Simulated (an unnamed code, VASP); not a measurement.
# NaCl: VASP beside the unnamed code, part 2 of 2

One calculation is typed for both programs; each brings its own data sets and cutoff. How far apart do they land? The cell is taken from a series of VASP runs on this material, whose earlier steps may have relaxed, scaled or displaced it; both programs get it as it stands.

VASP 6.6.1 and the unnamed code.

So far: Starting point; the unnamed code: band structure, HSE06.

## (3) VASP: band structure, HSE06

Level of this step: HSE06; plane waves and PAW (Na_pv, Cl) (VASP).

The same cell, functional, mesh and smearing now go to VASP, with its own data sets and cutoff.

Lines of VASP's logs that name or quote its potential files are left out.

The run reads the wave functions of an earlier VASP run, which isn't shown here.

File INCAR:

```
SYSTEM = NaCl
PREC = Accurate
ENCUT = 400
EDIFF = 1E-06
NELM = 100
ISMEAR = 0
SIGMA = 0.02
LREAL = .FALSE.
ALGO = Normal
LHFCALC = .TRUE.
AEXX = 0.25
GGA = PE
HFSCREEN = 0.2
LASPH = .TRUE.
NBANDS = 13
PRECFOCK = Fast
LORBIT = 11
LWAVE = .FALSE.
LCHARG = .FALSE.
KPAR = 4
ISIF = 2
```

File POSCAR:

```
NaCl
1.0
    3.5021900000      0.0000000000      0.0000000000
    0.0000000000      3.5021900000      0.0000000000
    0.0000000000      0.0000000000      3.5021900000
Na Cl
1 1
Direct
    0.0000000000      0.0000000000      0.0000000000
    0.5000000000      0.5000000000      0.5000000000
```

File KPOINTS:

```
Automatic mesh
0
Gamma
4 4 4
0 0 0
```

File KPOINTS_OPT:

```
Line mode
8
Line-mode
Reciprocal
  0.00000000   0.00000000   0.00000000 GAMMA
  0.00000000   0.50000000   0.00000000 X

  0.00000000   0.50000000   0.00000000 X
  0.50000000   0.50000000   0.00000000 M

  0.50000000   0.50000000   0.00000000 M
  0.00000000   0.00000000   0.00000000 GAMMA

  0.00000000   0.00000000   0.00000000 GAMMA
  0.50000000   0.50000000   0.50000000 R

  0.50000000   0.50000000   0.50000000 R
  0.00000000   0.50000000   0.00000000 X

  0.50000000   0.50000000   0.00000000 M
  0.50000000   0.50000000   0.50000000 R
```

Potentials, in the order of the species: Na_pv and Cl (PBE family, release 64).

Command:

```
> mpirun -np 4 vasp_std
```

Numbers of over 12 decimals in the logs are rounded to 6 here.

What it wrote:

```text
[banner, memory and clock lines left out]
running    4 mpi-ranks, on    1 nodes
 distrk:  each k-point on    1 cores,    4 groups
 distr:  one band on    1 cores,    1 groups

 POSCAR found type information on POSCAR NaCl
 POSCAR found :  2 types and       2 ions
 LDA part: xc-table for (Slater+PW92), standard interpolation
 found WAVECAR, reading the header
 POSCAR, INCAR and KPOINTS ok, starting setup
 FFT: planning ... GRIDC
 FFT: planning ... GRID_SOFT
 FFT: planning ... GRID
 reading WAVECAR
 the WAVECAR file was read successfully
 initial charge from wavefunction
 entering main loop
       N       E                     dE             d eps       ncg     rms          rms(c)
DAV:   1    -0.756622987301E+01   -0.75662E+01   -0.15014E-01   260   0.331E+00    0.451E-01
DAV:   2    -0.756722946483E+01   -0.99959E-03   -0.79882E-03   270   0.109E+00    0.328E-01
DAV:   3    -0.756695433712E+01    0.27513E-03   -0.63050E-04   320   0.351E-01    0.197E-01
DAV:   4    -0.756691280598E+01    0.41531E-04   -0.90274E-05   320   0.126E-01    0.119E-01
DAV:   5    -0.756690570962E+01    0.70964E-05   -0.15142E-05   280   0.468E-02    0.702E-02
DAV:   6    -0.756690435308E+01    0.13565E-05   -0.34505E-06   280   0.204E-02    0.408E-02
DAV:   7    -0.756690415588E+01    0.19721E-06   -0.12984E-06   275   0.117E-02
   1 F= -.75669042E+01 E0= -.75669042E+01  d E =-.101646E-19
 Start KPOINTS_OPT (optional k-point list driver)
k-point batch [1-10\48]
       N       E                     dE             ncg
DAV:   1    -0.705464631864E+03   -0.28068E+04      260
DAV:   2    -0.178475017646E+04   -0.10793E+04      270
DAV:   3    -0.187024943341E+04   -0.85499E+02      310
DAV:   4    -0.187223873700E+04   -0.19893E+01      300
DAV:   5    -0.187227776914E+04   -0.39032E-01      335
DAV:   6    -0.187227908366E+04   -0.13145E-02      325
DAV:   7    -0.187227914001E+04   -0.56351E-04      331
DAV:   8    -0.187227914221E+04   -0.21993E-05      291
DAV:   9    -0.187227914230E+04   -0.95667E-07      215
[...]
k-point batch [41-48\48]
       N       E                     dE             ncg
DAV:   1    -0.689929644531E+02   -0.45582E+04      218
DAV:   2    -0.895459532053E+03   -0.82647E+03      243
DAV:   3    -0.955805957976E+03   -0.60346E+02      243
DAV:   4    -0.957201259848E+03   -0.13953E+01      253
DAV:   5    -0.957226302968E+03   -0.25043E-01      263
DAV:   6    -0.957227146941E+03   -0.84397E-03      268
DAV:   7    -0.957227183597E+03   -0.36655E-04      271
DAV:   8    -0.957227185127E+03   -0.15308E-05      237
DAV:   9    -0.957227185205E+03   -0.77944E-07      179
```

OUTCAR, selected parts (step 3):

```text
ion  position               nearest neighbor table
   1  0.000  0.000  0.000-
   2  0.500  0.500  0.500-

  LATTYP: Found a simple cubic cell.
 ALAT       =     3.5021900000

 Subroutine GETGRP returns: Found 48 space group operations
 (whereof 48 operations were pure point group operations)

The static configuration has the point symmetry O_h .

 Found     10 irreducible k-points:

   k-points           NKPTS =     10   k-points in BZ     NKDIM =     64   number of bands    NBANDS=     13

   dimension x,y,z NGX =    24 NGY =   24 NGZ =   24
   dimension x,y,z NGXF=    48 NGYF=   48 NGZF=   48

   ENCUT  =  400.0 eV  29.40 Ry    5.42 a.u.   5.71  5.71  5.71*2*pi/ulx,y,z

   NELECT =      14.0000    total number of electrons

 k-points in reciprocal lattice and weights: Automatic mesh
   0.00000000  0.00000000  0.00000000       0.016
   0.25000000  0.00000000  0.00000000       0.094
   0.50000000  0.00000000  0.00000000       0.047
   0.25000000  0.25000000  0.00000000       0.188
   0.50000000  0.25000000  0.00000000       0.188
   0.50000000  0.50000000  0.00000000       0.047
   0.25000000  0.25000000  0.25000000       0.125
   0.50000000  0.25000000  0.25000000       0.188
   0.50000000  0.50000000  0.25000000       0.094
   0.50000000  0.50000000  0.50000000       0.016

  exchange ACFDT corr.  =         0.00000000  see jH, gK, PRB 81, 115126

 average (electrostatic) potential at core
       1 -41.2864       2 -89.0499

 E-fermi :  -0.3840

 k-point     1 :       0.0000    0.0000    0.0000
  band No.  band energies     occupation
    ...
      3     -24.7432      2.00000
      4     -15.1397      2.00000
      5      -1.0398      2.00000
      6      -1.0398      2.00000
      7      -1.0398      2.00000
      8       4.7989      0.00000
      9       9.4361      0.00000
     10       9.4361      0.00000
     11      16.9111      0.00000
     12      16.9111      0.00000
    ...

 k-point     2 :       0.2500    0.0000    0.0000
  band No.  band energies     occupation
    ...
      3     -24.7418      2.00000
      4     -14.9549      2.00000
      5      -2.5293      2.00000
      6      -0.9157      2.00000
      7      -0.9157      2.00000
      8       6.1834      0.00000
      9      10.1363      0.00000
     10      10.3348      0.00000
     11      14.1524      0.00000
     12      14.1524      0.00000
    ...

 k-point     3 :       0.5000    0.0000    0.0000
  band No.  band energies     occupation
    ...
      3     -24.7401      2.00000
      4     -14.7553      2.00000
      5      -3.6460      2.00000
      6      -0.7851      2.00000
      7      -0.7851      2.00000
      8       7.7887      0.00000
      9       9.6030      0.00000
     10      11.4731      0.00000
     11      12.8992      0.00000
     12      12.8992      0.00000
    ...

  Total       -0.1487866     -0.1487866     -0.1487866     -0.0000000      0.0000000     -0.0000000
  in kB       -5.5495181     -5.5495181     -5.5495181     -0.0000000      0.0000000     -0.0000000
  external PRESSURE =      -5.5495181 kB  Pullay stress =       0.0000000 kB

  energy-cutoff  :      400.00
  volume of cell :       42.96
      direct lattice vectors                 reciprocal lattice vectors
     3.502190000  0.000000000  0.000000000     0.285535622  0.000000000  0.000000000
     0.000000000  3.502190000  0.000000000     0.000000000  0.285535622  0.000000000
     0.000000000  0.000000000  3.502190000     0.000000000  0.000000000  0.285535622

 POSITION                                       TOTAL-FORCE (eV/Angst)
 -----------------------------------------------------------------------------------
      0.00000      0.00000      0.00000         0.000000      0.000000      0.000000
      1.75110      1.75110      1.75110         0.000000      0.000000      0.000000
 -----------------------------------------------------------------------------------
    total drift:                               -0.000001     -0.000001     -0.000001

  FREE ENERGIE OF THE ION-ELECTRON SYSTEM (eV)
  ---------------------------------------------------
  free  energy   TOTEN  =        -7.5669041559 eV

  energy  without entropy=       -7.5669041559  energy(sigma->0) =       -7.56690416

 total charge
# of ion       s       p       d       tot
------------------------------------------
    1        0.030   5.975   0.000   6.005
    2        1.585   3.585   0.000   5.170
--------------------------------------------------
tot          1.615   9.560   0.000  11.174

[... 3 further parts left out ...]
```

The run ends at a pressure of -0.55 GPa.

## (4) Side by side

Known differences besides the potentials themselves: exact exchange at q = 0 is treated differently, which shows on coarse meshes; VASP keeps PBE cores, the unnamed code makes them for the functional; the data sets hold 16 valence electrons in the unnamed code (default PAW (the set named soft_2) files) and 14 in VASP; the cutoff is 420 eV in the unnamed code and 400 eV in VASP; VASP takes a coarser grid for exact exchange (PRECFOCK = Fast). Total energies have different zeros and are not compared.

Both answers:

```tsv
quantity	unnamed code	VASP	difference
pressure (GPa)	-0.36	-0.55	+0.19
gap over the path points (eV)	5.318	5.307	+0.011
```

Levels at points of the path, from each program's valence-band top (eV; 3 filled, then empty):

```tsv
k (reciprocal lattice)	unnamed code	VASP
0.000 0.000 0.000	-0.53 -0.53 -0.53 5.32 9.91 9.91	-0.53 -0.53 -0.53 5.31 9.94 9.94
0.000 0.286 0.000	-2.29 -0.38 -0.38 6.99 10.80 10.85	-2.29 -0.38 -0.38 6.98 10.85 10.87
0.000 0.500 0.000	-3.14 -0.28 -0.28 8.30 10.13 11.91	-3.14 -0.28 -0.28 8.30 10.11 11.98
0.286 0.500 0.000	-2.73 -1.71 -0.11 7.97 9.97 12.38	-2.73 -1.71 -0.11 7.97 9.98 12.38
0.500 0.500 0.000	-2.44 -2.44 0.00 6.87 11.32 12.60	-2.44 -2.44 0.00 6.86 11.36 12.59
0.429 0.429 0.000	-2.41 -2.36 -0.03 7.13 10.85 12.55	-2.41 -2.36 -0.03 7.12 10.87 12.55
0.143 0.143 0.000	-1.20 -0.98 -0.44 6.42 10.40 10.69	-1.21 -0.98 -0.44 6.41 10.44 10.72
0.071 0.071 0.071	-0.76 -0.64 -0.64 5.79 10.17 10.17	-0.76 -0.64 -0.64 5.78 10.21 10.21
0.357 0.357 0.357	-1.94 -1.81 -1.81 8.39 9.33 9.33	-1.94 -1.81 -1.81 8.39 9.35 9.35
0.357 0.500 0.357	-2.19 -1.79 -1.72 8.23 8.88 9.35	-2.19 -1.79 -1.72 8.23 8.89 9.36
```

Among the levels compared at these points, filled levels agree within 2 meV and empty ones within 73 meV.

## (5) Results

* difference in gap over the path points (band structure, HSE06): 0.011 eV

In words: The difference in gap over the path points is 0.011 eV (band structure, HSE06), within the 0.08 eV picked in this series as the mark of a large difference. How closely two codes agree says nothing of how well the functional describes the real material.

[Lines on the potential files, build, host, timing and source positions are cut from VASP's logs without a mark.]

[Logs are printed without paths, hosts, clocks, repeated set-up lines and the standing remarks that a program may print on its own settings, such as how far it seeks lower states.]

[Hosts, paths, dates, database ids (printed as entryN), source tags and the programs' standing remarks are cut or masked in the printed files.]
